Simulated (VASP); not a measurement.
# HfTeSe (P3m1) in VASP: a series of runs

HfTeSe is run at these levels: PBEsol; tasks: single point.

Everything below comes from runs of VASP 6.6.1. Logs are shortened: lines on timing, memory, paths and dates and some standing lists are left out, and cuts for length are marked.

## (1) The cell of the first run

Symmetry: P3m1, No. 156, trigonal system. The conventional cell has a = 3.884 Å, b = 3.884 Å, c = 6.499 Å, α = 90.00°, β = 90.00°, γ = 120.00°. Hf (site symmetry 3m) has 3 Se at 2.64 Å and 3 Te at 2.84 Å within 3.5 Å. Within 3.7 Å of Te (site symmetry 3m) lie 3 Hf at 2.84 Å. Within 3.5 Å of Se (site symmetry 3m) lie 3 Hf at 2.64 Å.

## (2) Single point, PBEsol

INCAR reads:

```
  PREC = Accurate
  ENCUT = 500
  EDIFF = 1E-6
  ISMEAR = -1
  SIGMA = 0.05
  LREAL = False
  LASPH = True
  NELM = 120
  ALGO = Normal
  ISIF = 2
  LWAVE = False
  LCHARG = False
  GGA = PS
  NBANDS = 18
  GGA_COMPAT = False
```

KPOINTS reads:

```
Automatic mesh
0
Gamma
  8 8 4
```

POSCAR reads:

```
HfTeSe
1.0
    3.8840129109      0.0000000000      0.0000000000
   -1.9420064555      3.3636538495      0.0000000000
    0.0000000000      0.0000000000      6.4987964640
Hf Te Se
1 1 1
Direct
    0.0000000000      0.0000000000      0.9817656800
    0.6666666667      0.3333333333      0.2507150000
    0.3333333333      0.6666666667      0.7675193100
```

Potentials or basis: VASP PAW PBE potentials, release 64 (Hf_pv, Te, Se).

The run is started by

```bash
> cat potpaw_PBE.64/Hf_pv/POTCAR potpaw_PBE.64/Te/POTCAR potpaw_PBE.64/Se/POTCAR > POTCAR
> mpirun -np 1 vasp_std > vasp.out
```

OUTCAR:

```text
PREC = Accurate
   ENCUT = 500
   EDIFF = 1E-6
   ISMEAR = -1
   LREAL = False
   LASPH = True
   NELM = 120
   ISIF = 2
   GGA = PS

 ion  position               nearest neighbor table
   1  0.000  0.000  0.982-   3 2.64   3 2.64   3 2.64   2 2.84   2 2.84   2 2.84
   2  0.667  0.333  0.251-   1 2.84   1 2.84   1 2.84
   3  0.333  0.667  0.768-   1 2.64   1 2.64   1 2.64

  LATTYP: Found a hexagonal cell.
 ALAT       =     3.8840129109
 C/A-ratio  =     1.6732170086

  Lattice vectors:

 A1 = (   3.8840129109,   0.0000000000,   0.0000000000)
 A2 = (  -1.9420064555,   3.3636538495,   0.0000000000)
 A3 = (   0.0000000000,   0.0000000000,   6.4987964640)

Analysis of symmetry for initial positions (statically):
=====================================================================
 Subroutine PRICEL returns:
 Original cell was already a primitive cell.

 Routine SETGRP: Setting up the symmetry group for a
 hexagonal supercell.

 Subroutine GETGRP returns: Found  6 space group operations
 (whereof  6 operations were pure point group operations)
 out of a pool of 24 trial point group operations.

The static configuration has the point symmetry C_3v.

Analysis of symmetry for dynamics (positions and initial velocities):
=====================================================================
 Subroutine PRICEL returns:
 Original cell was already a primitive cell.

 Routine SETGRP: Setting up the symmetry group for a
 hexagonal supercell.

 Subroutine GETGRP returns: Found  6 space group operations
 (whereof  6 operations were pure point group operations)
 out of a pool of 24 trial point group operations.

The dynamic configuration has the point symmetry C_3v.

 Subroutine INISYM returns: Found  6 space group operations
 (whereof  6 operations are pure point group operations),
 and found     1 'primitive' translations

----------------------------------------------------------------------------------------

                                     Primitive cell

  volume of cell :      84.9034

  direct lattice vectors                    reciprocal lattice vectors
     3.884012911  0.000000000  0.000000000     0.257465674  0.148647876  0.000000000
    -1.942006456  3.363653849  0.000000000     0.000000000  0.297295752  0.000000000
     0.000000000  0.000000000  6.498796464     0.000000000  0.000000000  0.153874645

  length of vectors
     3.884012911  3.884012911  6.498796464     0.297295752  0.297295752  0.153874645

  position of ions in fractional coordinates (direct lattice)
     0.000000000  0.000000000  0.981765680
     0.666666667  0.333333333  0.250715000
     0.333333333  0.666666667  0.767519310

  ion indices of the primitive-cell ions
   primitive index   ion index
                 1           1
                 2           2
                 3           3

----------------------------------------------------------------------------------------

 KPOINTS: Automatic mesh

Automatic generation of k-mesh.
 Grid dimensions read from file:
 generate k-points for:    8    8    4

 Generating k-lattice:

  Cartesian coordinates                     Fractional coordinates (reciprocal lattice)
     0.032183209  0.018580984  0.000000000     0.125000000 -0.000000000  0.000000000
     0.000000000  0.037161969  0.000000000     0.000000000  0.125000000  0.000000000
     0.000000000  0.000000000  0.038468661     0.000000000  0.000000000  0.250000000

  Length of vectors
     0.037161969  0.037161969  0.038468661

  Shift w.r.t. Gamma in fractional coordinates (k-lattice)
     0.000000000  0.000000000  0.000000000

 Subroutine IBZKPT returns following result:
 ===========================================

 Found     35 irreducible k-points:

 Following reciprocal coordinates:
            Coordinates               Weight
  0.000000  0.000000  0.000000      1.000000
  0.125000  0.000000  0.000000      6.000000
  0.250000  0.000000  0.000000      6.000000
  0.375000 -0.000000  0.000000      6.000000
  0.500000  0.000000  0.000000      3.000000
  0.125000  0.125000  0.000000      6.000000
[... 16 lines left out ...]
 -0.125000  0.500000  0.250000     12.000000
  0.250000  0.250000  0.250000     12.000000
 [... further k-points ...]
   k-points           NKPTS =     35   k-points in BZ     NKDIM =     35   number of bands    NBANDS=     18
   number of dos      NEDOS =    301   number of ions     NIONS =      3
   total plane-waves  NPLWV =  37632
   dimension x,y,z NGX =    28 NGY =   28 NGZ =   48
   dimension x,y,z NGXF=    56 NGYF=   56 NGZF=   96
   ions per type =               1   1   1
   NGX,Y,Z   is equivalent  to a cutoff of  11.98, 11.98, 12.28 a.u.
   NGXF,Y,Z  is equivalent  to a cutoff of  23.97, 23.97, 24.56 a.u.
 SYSTEM =  unknown system
   PREC   = accura    normal or accurate (medium, high low for compatibility)
   ISTART =      0    job   : 0-new  1-cont  2-samecut
   ICHARG =      2    charge: 1-file 2-atom 10-const
   ISPIN  =      1    spin polarized calculation?
   LNONCOLLINEAR =      F non collinear calculations
   LSORBIT =      F    spin-orbit coupling
   LASPH  =      T    aspherical Exc in radial PAW
   ENCUT  =  500.0 eV  36.75 Ry    6.06 a.u.   7.08  7.08 11.85*2*pi/ulx,y,z
   NELM   =    120;   NELMIN=  2; NELMDL= -5     # of ELM steps
   EDIFF  = 0.1E-05   stopping-criterion for ELM
   LREAL  =      F    real-space projection
   EDIFFG = 0.1E-04   stopping-criterion for IOM
   NSW    =      0    number of steps for IOM
   IBRION =     -1    ionic relax: 0-MD 1-quasi-New 2-CG
   NFREE  =      0    steps in history (QN), initial steepest desc. (CG)
   ISIF   =      2    stress and relaxation
   ISYM   =      2    0-nonsym 1-usesym 2-fastsym
   POTIM  = 0.5000    time-step for ionic-motion
   TEBEG  =    0.0;   TEEND  =   0.0 temperature during run
   PSTRESS=    0.0 pullay stress
   NELECT =      22.0000    total number of electrons
   NUPDOWN=      -1.0000    fix difference up-down
   EMIN   =  10.00;   EMAX   =-10.00  energy-range for DOS
   EFERMI =   0.00;   METHOD = LEGACY
   ISMEAR =    -1;   SIGMA  =   0.05  broadening in eV -4-tet -1-fermi 0-gaus
   EFERMI_NEDOS =   21; number of points for ismear=-14 and -15
   IALGO  =     38    algorithm
   IMIX   =      4    mixing-type and parameters
     AMIX     =   0.40;   BMIX     =  1.00
     AMIX_MAG =   1.60;   BMIX_MAG =  1.00
  volume/ion in A,a.u.               =      28.30       190.99
  Fermi-wavevector in a.u.,A,eV,Ry     =   1.043696  1.972300 14.820849  1.089302
  Thomas-Fermi vector in A             =   2.178417
   LORBIT       =      0    0 simple, 1 ext, 2 COOP (PROOUT), +10 PAW based schemes
   GGA     = PS    functional components
   LHFCALC =     F    Hartree Fock is set to
   AEXX    =    0.0000 exact exchange contribution
   IVDW    =     0    specifies the selected vdW correction
   LEPSILON=     F    determine dielectric tensor
   LRPA    =     F    only Hartree local field effects (RPA)
 non-spin polarized calculation
  energy-cutoff  :      500.00
  volume of cell :       84.90
 maximum number of plane-waves:      2184
   NGX = 15   NGY = 15   NGZ = 23

 number of electron      22.0000000 magnetization

 Free energy of the ion-electron system (eV)
  ---------------------------------------------------
  ext. energy  EPLUGINS =         0.00000000
  ---------------------------------------------------
  free energy    TOTEN  =       -21.00441877 eV

  energy without entropy =      -20.99941065  energy(sigma->0) =      -21.00191471

 E-fermi :   4.3522     XC(G=0):  -9.5307

 val. band max:        4.3189347238   @ k =   0.0000   0.0000   0.2500
 cond. band min:       4.3740429772   @ k =   0.5000   0.0000   0.5000
 fundamental gap:      0.0551082534
 Fermi energy:         4.3521583993

 k-point     1 :       0.0000    0.0000    0.0000
  band No.  band energies     occupation
      1     -27.2927      2.00000
      2     -27.2584      2.00000
      3     -27.2584      2.00000
      4      -9.3942      2.00000
      5      -7.0158      2.00000
      6      -1.0048      2.00000
[... 10 lines left out ...]
     17       8.7258      0.00000
     18       9.2955      0.00000

 k-point     2 :       0.1250    0.0000    0.0000
  band No.  band energies     occupation
      1     -27.2898      2.00000
      2     -27.2727      2.00000
      3     -27.2616      2.00000
      4      -9.2783      2.00000
      5      -6.9599      2.00000
      6      -0.8055      2.00000
[... 10 lines left out ...]
     17       8.9778      0.00000
     18      10.3205      0.00000

 k-point     3 :       0.2500    0.0000    0.0000
  band No.  band energies     occupation
      1     -27.3078      2.00000
      2     -27.2819      2.00000
      3     -27.2693      2.00000
      4      -8.9992      2.00000
      5      -6.7808      2.00000
      6      -0.3187      2.00000
[... 10 lines left out ...]
     17       9.7456      0.00000
     18      10.8007      0.00000

 k-point     4 :       0.3750   -0.0000    0.0000
  band No.  band energies     occupation
      1     -27.3419      2.00000
      2     -27.2771      2.00000
      3     -27.2746      2.00000
      4      -8.7318      2.00000
      5      -6.4976      2.00000
      6      -0.7015      2.00000
[... 375 lines left out ...]
      4      -8.6306      2.00000
      5      -6.3202      2.00000
      6      -0.9875      2.00000
[... 10 lines left out ...]
     17       9.7325      0.00000
     18      10.2318      0.00000

 k-point    23 :      -0.1250    0.5000    0.2500
  band No.  band energies     occupation
      1     -27.3481      2.00000
      2     -27.2882      2.00000
      3     -27.2715      2.00000
      4      -8.6263      2.00000
      5      -6.3367      2.00000
      6      -0.9116      2.00000
[... 10 lines left out ...]
     17      10.0778      0.00000
     18      10.5303      0.00000

 k-point    24 :       0.2500    0.2500    0.2500
  band No.  band energies     occupation
      1     -27.3372      2.00000
      2     -27.2992      2.00000
      3     -27.2715      2.00000
      4      -8.6270      2.00000
      5      -6.3417      2.00000
      6      -0.5028      2.00000
[... 10 lines left out ...]
     17       9.9723      0.00000
     18      10.8119      0.00000

 [... further k-points ...]

------------------------ aborting loop because EDIFF is reached ----------------------------------------

  FORCE on cell =-STRESS in cart. coord.  units (eV):
  Direction    XX          YY          ZZ          XY          YZ          ZX
  --------------------------------------------------------------------------------------
  -------------------------------------------------------------------------------------
  Total       -0.1988711     -0.1988711      1.6755624      0.0000000      0.0000000      0.0000000
  in kB       -3.7528160     -3.7528160     31.6188668      0.0000000      0.0000000      0.0000000
  external PRESSURE =       8.0377449 kB  Pullay stress =       0.0000000 kB

 VOLUME and BASIS-vectors are now :
 -----------------------------------------------------------------------------
  energy-cutoff  :      500.00
  volume of cell :       84.90
      direct lattice vectors                 reciprocal lattice vectors
     3.884012911  0.000000000  0.000000000     0.257465674  0.148647876  0.000000000
    -1.942006456  3.363653849  0.000000000     0.000000000  0.297295752  0.000000000
     0.000000000  0.000000000  6.498796464     0.000000000  0.000000000  0.153874645

 POSITION                                       TOTAL-FORCE (eV/Angst)
 -----------------------------------------------------------------------------------
      0.00000      0.00000      6.38030         0.000000     -0.000000     -0.266481
      1.94201      1.12122      1.62935         0.000000      0.000000      0.740077
     -0.00000      2.24244      4.98795        -0.000000     -0.000000     -0.473596
 -----------------------------------------------------------------------------------
    total drift:                               -0.000000     -0.000000     -0.000166

  FREE ENERGIE OF THE ION-ELECTRON SYSTEM (eV)
  ---------------------------------------------------
  free  energy   TOTEN  =       -21.0044187678 eV

  energy  without entropy=      -20.9994106513  energy(sigma->0) =      -21.00191471
```

Run time: 22 s. Hardware: 1 thread of Intel Xeon 6975P-C (Granite Rapids), shared host; peak memory 0.22 GiB.

What came out:

```yaml
Free_energy: -21.0044 eV
Pressure: 0.8 GPa
Largest_force: 0.740 eV/Å
Band_gap_on_the_k_mesh: zero (band 11 reaches 4.39 eV, above the bottom of band 12 at 4.37 eV)
```

Forces in eV/Å, atoms in the order of the input:
```
Hf   0.000  0.000 -0.266
Te   0.000  0.000  0.740
Se   0.000  0.000 -0.474
```

Levels at points of the mesh, in eV from the Fermi level:
```
           k point  band 8  band 9  band 10  band 11  band 12  band 13  band 14  band 15
(0.00, 0.00, 0.00)   -3.26   -0.48     0.03     0.03     0.75     0.75     1.25     3.33
(0.50, 0.00, 0.00)   -3.15   -3.07    -2.45    -1.54     0.18     2.26     2.31     3.96
(0.00, 0.00, 0.50)   -3.23   -2.46    -0.10    -0.10     0.72     0.72     1.56     4.29
(0.50, 0.00, 0.50)   -3.16   -2.90    -1.51    -1.35     0.02     2.27     2.31     3.84
```

Caveat: the PAW data sets were made with another functional, which shifts forces and pressure a little; spin-orbit coupling is left out, which moves the levels of the heavy elements; this functional lacks dispersion, which binds the layers, so the pressure and a relaxed spacing across them are unreliable.

## (3) Single point, PBEsol

This run uses another cell than the first one, of 28.89 Å³/atom, 1.021 times its volume.

INCAR reads:

```
SYSTEM = HfTeSe
  PREC = Accurate
  ENCUT = 500
  EDIFF = 1E-6
  ISMEAR = -1
  SIGMA = 0.05
  LREAL = .False.
  LASPH = .True.
  NELM = 120
  ALGO = Normal
  ISIF = 2
  LWAVE = .False.
  LCHARG = .True.
  GGA = PS
  LELF = .True.
  LVHAR = .True.
  NBANDS = 18
  GGA_COMPAT = .False.
```

KPOINTS reads:

```
Automatic mesh
0
Gamma
  8 8 4
  0 0 0
```

Changes to POSCAR since step 2:

```diff
@@ -4,3 +4,3 @@
    -1.9420064555      3.3636538495      0.0000000000
-    0.0000000000      0.0000000000      6.4987964640
+    0.0000000000      0.0000000000      6.6341880570
 Hf Te Se
```

Potentials or basis: VASP PAW PBE potentials, release 64 (Hf_pv, Te, Se).

The run is started by

```bash
> cat potpaw_PBE.64/Hf_pv/POTCAR potpaw_PBE.64/Te/POTCAR potpaw_PBE.64/Se/POTCAR > POTCAR
> mpirun -np 1 vasp_std > vasp.out
```

Wall time 26 s (1 thread of Intel Xeon 6975P-C (Granite Rapids), shared host); peak memory 0.22 GiB.

It converged, with:

| Property | Result |
| --- | --- |
| Free energy | -21.0284 eV |
| Pressure | -0.7 GPa |
| Largest force | 0.391 eV/Å |
| Band gap on the k mesh | zero (band 11 reaches 4.23 eV, above the bottom of band 12 at 4.16 eV) |

Forces in eV/Å, atoms in the order of the input:
```
Hf   0.000  0.000 -0.185
Te   0.000  0.000  0.391
Se   0.000  0.000 -0.206
```

Stress tensor (GPa, compression positive):
```
-1.59  0.00  0.00
 0.00 -1.59  0.00
 0.00  0.00  1.18
```

Levels at points of the mesh, in eV from the Fermi level:
```
           k point  band 8  band 9  band 10  band 11  band 12  band 13  band 14  band 15
(0.00, 0.00, 0.00)   -3.13   -0.60     0.07     0.07     0.78     0.78     1.20     3.27
(0.50, 0.00, 0.00)   -3.11   -3.00    -2.42    -1.45     0.15     2.33     2.35     3.83
(0.00, 0.00, 0.50)   -3.11   -2.45    -0.05    -0.05     0.76     0.76     1.51     4.26
(0.50, 0.00, 0.50)   -3.08   -2.91    -1.57    -1.29    -0.01     2.34     2.35     3.76
```

Caveat: the PAW data sets were made with another functional, which shifts forces and pressure a little; spin-orbit coupling is left out, which moves the levels of the heavy elements; this functional lacks dispersion, which binds the layers, so the pressure and a relaxed spacing across them are unreliable.
